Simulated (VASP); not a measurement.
# ScCd (Pm-3m) in VASP: further runs

ScCd is run at these levels: PBEsol+D3(BJ), LDA, PBEsol; tasks: single point, relaxation of cell and atoms.

Everything below comes from runs of VASP 6.6.1. Logs are shortened: lines on timing, memory, paths and dates and some standing lists are left out, and cuts for length are marked.

### Step 1. The cell of the first run

Symmetry: Pm-3m, No. 221, cubic system. Conventional cell: a = 3.433 Å, b = 3.433 Å, c = 3.433 Å, α = 90.00°, β = 90.00°, γ = 90.00°. Within 3.9 Å of Sc (site symmetry m-3m) lie 8 Cd at 2.97 Å and 6 Sc at 3.43 Å. Cd (site symmetry m-3m) has 8 Sc at 2.97 Å and 6 Cd at 3.43 Å within 3.9 Å.

### Step 2. Single point, PBEsol+D3(BJ)

The input, INCAR:

```
ALGO = Normal
EDIFF = 1E-6
ENCUT = 500
GGA = PS
GGA_COMPAT = False
ISIF = 2
ISMEAR = -1
IVDW = 12
LASPH = True
LCHARG = False
LREAL = False
LWAVE = False
NBANDS = 18
NELM = 120
PREC = Accurate
SIGMA = 0.1
```

The input, KPOINTS:

```
Automatic mesh
0
Gamma
  8 8 8
  0.5 0.5 0.5
```

The input, POSCAR:

```
ScCd
1.0
    3.4330740483      0.0000000000      0.0000000000
    0.0000000000      3.4330740483      0.0000000000
    0.0000000000      0.0000000000      3.4330740483
Sc Cd
1 1
Direct
    0.5000000000      0.5000000000      0.5000000000
    0.0000000000      0.0000000000      0.0000000000
```

Potentials or basis: VASP PAW PBE potentials, release 64 (Sc_sv, Cd).

Command:

```console
$ cat potpaw_PBE.64/Sc_sv/POTCAR potpaw_PBE.64/Cd/POTCAR > POTCAR
$ mpirun -np 1 vasp_std > vasp.out
```

OUTCAR:

```text
EDIFF = 1E-6
   ENCUT = 500
   GGA = PS
   ISIF = 2
   ISMEAR = -1
   IVDW = 12
   LASPH = True
   LREAL = False
   NELM = 120
   PREC = Accurate
 IVDW          = 12

 ion  position               nearest neighbor table
   1  0.500  0.500  0.500-   2 2.97   2 2.97   2 2.97   2 2.97   2 2.97   2 2.97   2 2.97   2 2.97

   2  0.000  0.000  0.000-   1 2.97   1 2.97   1 2.97   1 2.97   1 2.97   1 2.97   1 2.97   1 2.97

  LATTYP: Found a simple cubic cell.
 ALAT       =     3.4330740483

  Lattice vectors:

 A1 = (   3.4330740483,   0.0000000000,   0.0000000000)
 A2 = (   0.0000000000,   3.4330740483,   0.0000000000)
 A3 = (   0.0000000000,   0.0000000000,   3.4330740483)

Analysis of symmetry for initial positions (statically):
=====================================================================
 Subroutine PRICEL returns:
 Original cell was already a primitive cell.

 Routine SETGRP: Setting up the symmetry group for a
 simple cubic supercell.

 Subroutine GETGRP returns: Found 48 space group operations
 (whereof 48 operations were pure point group operations)
 out of a pool of 48 trial point group operations.

The static configuration has the point symmetry O_h .

Analysis of symmetry for dynamics (positions and initial velocities):
=====================================================================
 Subroutine PRICEL returns:
 Original cell was already a primitive cell.

 Routine SETGRP: Setting up the symmetry group for a
 simple cubic supercell.

 Subroutine GETGRP returns: Found 48 space group operations
 (whereof 48 operations were pure point group operations)
 out of a pool of 48 trial point group operations.

The dynamic configuration has the point symmetry O_h .

 Subroutine INISYM returns: Found 48 space group operations
 (whereof 48 operations are pure point group operations),
 and found     1 'primitive' translations

----------------------------------------------------------------------------------------

                                     Primitive cell

  volume of cell :      40.4622

  direct lattice vectors                    reciprocal lattice vectors
     3.433074048  0.000000000  0.000000000     0.291284134  0.000000000  0.000000000
     0.000000000  3.433074048  0.000000000     0.000000000  0.291284134  0.000000000
     0.000000000  0.000000000  3.433074048     0.000000000  0.000000000  0.291284134

  length of vectors
     3.433074048  3.433074048  3.433074048     0.291284134  0.291284134  0.291284134

  position of ions in fractional coordinates (direct lattice)
     0.500000000  0.500000000  0.500000000
     0.000000000  0.000000000  0.000000000

  ion indices of the primitive-cell ions
   primitive index   ion index
                 1           1
                 2           2

----------------------------------------------------------------------------------------

 KPOINTS: Automatic mesh

Automatic generation of k-mesh.
 Grid dimensions read from file:
 generate k-points for:    8    8    8

 Generating k-lattice:

  Cartesian coordinates                     Fractional coordinates (reciprocal lattice)
     0.036410517  0.000000000  0.000000000     0.125000000  0.000000000  0.000000000
     0.000000000  0.036410517  0.000000000     0.000000000  0.125000000  0.000000000
     0.000000000  0.000000000  0.036410517     0.000000000  0.000000000  0.125000000

  Length of vectors
     0.036410517  0.036410517  0.036410517

  Shift w.r.t. Gamma in fractional coordinates (k-lattice)
     0.500000000  0.500000000  0.500000000

 Subroutine IBZKPT returns following result:
 ===========================================

 Found     20 irreducible k-points:

 Following reciprocal coordinates:
            Coordinates               Weight
  0.062500  0.062500  0.062500      8.000000
  0.187500  0.062500  0.062500     24.000000
  0.312500  0.062500  0.062500     24.000000
  0.437500  0.062500  0.062500     24.000000
  0.187500  0.187500  0.062500     24.000000
  0.312500  0.187500  0.062500     48.000000
[... 12 lines left out ...]
  0.437500  0.437500  0.312500     24.000000
  0.437500  0.437500  0.437500      8.000000
   k-points           NKPTS =     20   k-points in BZ     NKDIM =     20   number of bands    NBANDS=     18
   number of dos      NEDOS =    301   number of ions     NIONS =      2
   total plane-waves  NPLWV =  21952
   dimension x,y,z NGX =    28 NGY =   28 NGZ =   28
   dimension x,y,z NGXF=    56 NGYF=   56 NGZF=   56
   ions per type =               1   1
   NGX,Y,Z   is equivalent  to a cutoff of  13.56, 13.56, 13.56 a.u.
   NGXF,Y,Z  is equivalent  to a cutoff of  27.12, 27.12, 27.12 a.u.
 SYSTEM =  unknown system
   PREC   = accura    normal or accurate (medium, high low for compatibility)
   ISTART =      0    job   : 0-new  1-cont  2-samecut
   ICHARG =      2    charge: 1-file 2-atom 10-const
   ISPIN  =      1    spin polarized calculation?
   LNONCOLLINEAR =      F non collinear calculations
   LSORBIT =      F    spin-orbit coupling
   LASPH  =      T    aspherical Exc in radial PAW
   ENCUT  =  500.0 eV  36.75 Ry    6.06 a.u.   6.26  6.26  6.26*2*pi/ulx,y,z
   NELM   =    120;   NELMIN=  2; NELMDL= -5     # of ELM steps
   EDIFF  = 0.1E-05   stopping-criterion for ELM
   LREAL  =      F    real-space projection
   EDIFFG = 0.1E-04   stopping-criterion for IOM
   NSW    =      0    number of steps for IOM
   IBRION =     -1    ionic relax: 0-MD 1-quasi-New 2-CG
   NFREE  =      0    steps in history (QN), initial steepest desc. (CG)
   ISIF   =      2    stress and relaxation
   ISYM   =      2    0-nonsym 1-usesym 2-fastsym
   POTIM  = 0.5000    time-step for ionic-motion
   TEBEG  =    0.0;   TEEND  =   0.0 temperature during run
   PSTRESS=    0.0 pullay stress
   NELECT =      23.0000    total number of electrons
   NUPDOWN=      -1.0000    fix difference up-down
   EMIN   =  10.00;   EMAX   =-10.00  energy-range for DOS
   EFERMI =   0.00;   METHOD = LEGACY
   ISMEAR =    -1;   SIGMA  =   0.10  broadening in eV -4-tet -1-fermi 0-gaus
   EFERMI_NEDOS =   21; number of points for ismear=-14 and -15
   IALGO  =     38    algorithm
   IMIX   =      4    mixing-type and parameters
     AMIX     =   0.40;   BMIX     =  1.00
     AMIX_MAG =   1.60;   BMIX_MAG =  1.00
  volume/ion in A,a.u.               =      20.23       136.53
  Fermi-wavevector in a.u.,A,eV,Ry     =   1.356129  2.562712 25.022275  1.839085
  Thomas-Fermi vector in A             =   2.483158
   LORBIT       =      0    0 simple, 1 ext, 2 COOP (PROOUT), +10 PAW based schemes
   GGA     = PS    functional components
   LHFCALC =     F    Hartree Fock is set to
   AEXX    =    0.0000 exact exchange contribution
   IVDW    =    12    specifies the selected vdW correction
   LEPSILON=     F    determine dielectric tensor
   LRPA    =     F    only Hartree local field effects (RPA)
 non-spin polarized calculation
  energy-cutoff  :      500.00
  volume of cell :       40.46
 maximum number of plane-waves:      1035
 NGX is ok and might be reduce to    28
   NGX = 13   NGY = 13   NGZ = 13

 number of electron      22.9999997 magnetization

 Free energy of the ion-electron system (eV)
  ---------------------------------------------------
  ext. energy  EPLUGINS =         0.00000000
  ---------------------------------------------------
  free energy    TOTEN  =        -8.48304742 eV

  energy without entropy =       -8.41612980  energy(sigma->0) =       -8.44958861

 E-fermi :   4.0307     XC(G=0): -11.2067

 val. band max:        4.0300253972   @ k =   0.1875   0.1875   0.0625
 cond. band min:       4.0685909191   @ k =   0.1875   0.1875   0.1875
 fundamental gap:      0.0385655219
 Fermi energy:         4.0307080228

 k-point     1 :       0.0625    0.0625    0.0625
  band No.  band energies     occupation
      1     -45.5173      2.00000
      2     -24.1912      2.00000
      3     -24.1898      2.00000
      4     -24.1898      2.00000
      5      -4.9584      2.00000
      6      -4.9584      2.00000
[... 10 lines left out ...]
     17       9.3739      0.00000
     18       9.4328      0.00000

 k-point     2 :       0.1875    0.0625    0.0625
  band No.  band energies     occupation
      1     -45.5142      2.00000
      2     -24.2302      2.00000
      3     -24.1876      2.00000
      4     -24.1870      2.00000
      5      -4.9288      2.00000
      6      -4.8386      2.00000
[... 10 lines left out ...]
     17      10.3549      0.00000
     18      10.4454      0.00000

 k-point     3 :       0.3125    0.0625    0.0625
  band No.  band energies     occupation
      1     -45.5097      2.00000
      2     -24.2859      2.00000
      3     -24.1832      2.00000
      4     -24.1830      2.00000
      5      -4.8863      2.00000
      6      -4.6805      2.00000
[... 10 lines left out ...]
     17      11.6986      0.00000
     18      11.9023      0.00000

 k-point     4 :       0.4375    0.0625    0.0625
  band No.  band energies     occupation
      1     -45.5066      2.00000
      2     -24.3250      2.00000
      3     -24.1802      2.00000
      4     -24.1801      2.00000
      5      -4.8557      2.00000
      6      -4.6201      2.00000
[... 10 lines left out ...]
     17      13.1346      0.00000
     18      13.2251      0.00000

 k-point     5 :       0.1875    0.1875    0.0625
  band No.  band energies     occupation
      1     -45.5111      2.00000
      2     -24.2289      2.00000
      3     -24.2236      2.00000
      4     -24.1841      2.00000
      5      -4.8661      2.00000
      6      -4.7502      2.00000
[... 10 lines left out ...]
     17       9.2179      0.00000
     18      11.1130      0.00000

 k-point     6 :       0.3125    0.1875    0.0625
  band No.  band energies     occupation
      1     -45.5067      2.00000
      2     -24.2809      2.00000
      3     -24.2207      2.00000
      4     -24.1795      2.00000
      5      -4.8229      2.00000
      6      -4.6760      2.00000
[... 10 lines left out ...]
     17      10.0365      0.00000
     18      12.2260      0.00000

 k-point     7 :       0.4375    0.1875    0.0625
  band No.  band energies     occupation
      1     -45.5036      2.00000
      2     -24.3190      2.00000
      3     -24.2169      2.00000
      4     -24.1763      2.00000
      5      -4.7970      2.00000
      6      -4.7346      2.00000
[... 10 lines left out ...]
     17      11.1234      0.00000
     18      12.9515      0.00000

 k-point     8 :       0.3125    0.3125    0.0625
  band No.  band energies     occupation
      1     -45.5025      2.00000
      2     -24.2762      2.00000
      3     -24.2709      2.00000
      4     -24.1744      2.00000
      5      -4.8040      2.00000
      6      -4.7789      2.00000
[... 10 lines left out ...]
     17       9.3137      0.00000
     18      12.6338      0.00000
[... 145 lines left out ...]
     17       9.3933      0.00000
     18      11.2055      0.00000

 k-point    16 :       0.4375    0.4375    0.1875
  band No.  band energies     occupation
      1     -45.4936      2.00000
      2     -24.3014      2.00000
      3     -24.3007      2.00000
      4     -24.2040      2.00000
      5      -4.9376      2.00000
      6      -4.7137      2.00000
[... 10 lines left out ...]
     17       8.7337      0.00000
     18      10.0150      0.00000

 k-point    17 :       0.3125    0.3125    0.3125
  band No.  band energies     occupation
      1     -45.4953      2.00000
      2     -24.2652      2.00000
      3     -24.2630      2.00000
      4     -24.2630      2.00000
      5      -4.7984      2.00000
      6      -4.7223      2.00000
[... 10 lines left out ...]
     17       9.4821      0.00000
     18       9.4821      0.00000

 k-point    18 :       0.4375    0.3125    0.3125
  band No.  band energies     occupation
      1     -45.4923      2.00000
      2     -24.3003      2.00000
      3     -24.2597      2.00000
      4     -24.2596      2.00000
      5      -4.8526      2.00000
      6      -4.7674      2.00000
[... 10 lines left out ...]
     17       8.4296      0.00000
     18      10.6699      0.00000

 k-point    19 :       0.4375    0.4375    0.3125
  band No.  band energies     occupation
      1     -45.4894      2.00000
      2     -24.2962      2.00000
      3     -24.2959      2.00000
      4     -24.2560      2.00000
      5      -4.8786      2.00000
      6      -4.7804      2.00000
[... 10 lines left out ...]
     17       8.2598      0.00000
     18       9.9222      0.00000

 k-point    20 :       0.4375    0.4375    0.4375
  band No.  band energies     occupation
      1     -45.4864      2.00000
      2     -24.2925      2.00000
      3     -24.2925      2.00000
      4     -24.2925      2.00000
      5      -4.8439      2.00000
      6      -4.8234      2.00000
[... 10 lines left out ...]
     17       9.1892      0.00000
     18       9.1892      0.00000

------------------------ aborting loop because EDIFF is reached ----------------------------------------

 Edisp (eV)   -0.92947

 E8    (eV) :    -0.6426

  FORCE on cell =-STRESS in cart. coord.  units (eV):
  Direction    XX          YY          ZZ          XY          YZ          ZX
  --------------------------------------------------------------------------------------
  -------------------------------------------------------------------------------------
  Total       0.02914     0.02914     0.02914     0.00000     0.00000     0.00000
  in kB       1.15399     1.15399     1.15399     0.00000     0.00000     0.00000
  external pressure =        1.15 kB  Pullay stress =        0.00 kB

 VOLUME and BASIS-vectors are now :
 -----------------------------------------------------------------------------
  energy-cutoff  :      500.00
  volume of cell :       40.46
      direct lattice vectors                 reciprocal lattice vectors
     3.433074048  0.000000000  0.000000000     0.291284134  0.000000000  0.000000000
     0.000000000  3.433074048  0.000000000     0.000000000  0.291284134  0.000000000
     0.000000000  0.000000000  3.433074048     0.000000000  0.000000000  0.291284134

 POSITION                                       TOTAL-FORCE (eV/Angst)
 -----------------------------------------------------------------------------------
      1.71654      1.71654      1.71654         0.000000      0.000000      0.000000
      0.00000      0.00000      0.00000         0.000000      0.000000      0.000000
 -----------------------------------------------------------------------------------
    total drift:                               -0.000000      0.000000      0.000000

  FREE ENERGIE OF THE ION-ELECTRON SYSTEM (eV)
  ---------------------------------------------------
  free  energy   TOTEN  =        -9.4125149429 eV

  energy  without entropy=       -9.3455973275  energy(sigma->0) =       -9.37905614
```

Run time: 16 s. Hardware: 1 thread of Intel Xeon 8481C, shared host; peak memory 0.17 GiB.

Results:

```yaml
Free_energy: -9.4125 eV
Pressure: 0.1 GPa
Band_gap_on_the_k_mesh: zero (an odd number of electrons rules out a gap without spin polarisation)
Dispersion_energy_per_atom: -0.465 eV
```

Caveat: the PAW data sets were made with another functional, which shifts forces and pressure a little.

### Step 3. Single point, LDA

This run uses another cell than the first one, of 20.32 Å³/atom.

The input, INCAR:

```
SYSTEM = ScCd
PREC     = Accurate       ! precision mode
ENCUT    = 500            ! plane-wave cutoff, eV
EDIFF    = 1E-6           ! SCF threshold, eV
ISMEAR   = -1             ! smearing method
SIGMA    = 0.1            ! smearing width, eV
LREAL    = .FALSE.        ! projectors in reciprocal space
LASPH    = .TRUE.         ! aspherical terms in the spheres
NELM     = 120            ! most SCF steps
ALGO     = Normal         ! electronic algorithm
ISIF     = 2              ! what is computed and relaxed
LWAVE    = .FALSE.        ! write WAVECAR
LCHARG   = .FALSE.        ! write CHGCAR
GGA      = CA             ! functional
NBANDS   = 18             ! bands
GGA_COMPAT= .FALSE.
```

KPOINTS is that of step 2.

The input, POSCAR:

```
ScCd
1.0
    3.4381881545      0.0000000000      0.0000000000
    0.0000000000      3.4381881545      0.0000000000
    0.0000000000      0.0000000000      3.4381881545
Sc Cd
1 1
Direct
    0.5000000000      0.5000000000      0.5000000000
    0.0000000000      0.0000000000      0.0000000000
```

Potentials or basis: VASP PAW LDA potentials, release 64 (Sc_sv, Cd).

Command:

```console
$ cat potpaw_LDA.64/Sc_sv/POTCAR potpaw_LDA.64/Cd/POTCAR > POTCAR
$ mpirun -np 1 vasp_std > vasp.out
```

Wall time 12 s (1 thread of Intel Xeon 8481C, shared host); peak memory 0.14 GiB.

It converged, with:

```
Free energy            : -8.9919 eV
Pressure               : 0.3 GPa
Band gap on the k mesh : zero (an odd number of electrons rules out a gap without spin polarisation)
```

Levels at points of the mesh, in eV from the Fermi level:
| k point | band 10 | band 11 | band 12 | band 13 | band 14 | band 15 |
| --- | --- | --- | --- | --- | --- | --- |
| (0.06, 0.06, 0.06) | -7.48 | 0.16 | 0.16 | 2.26 | 2.50 | 2.50 |

(Continued in part 2 of 2.)

The gap in the log of VASP goes by the Fermi energy; the results here count the filled bands.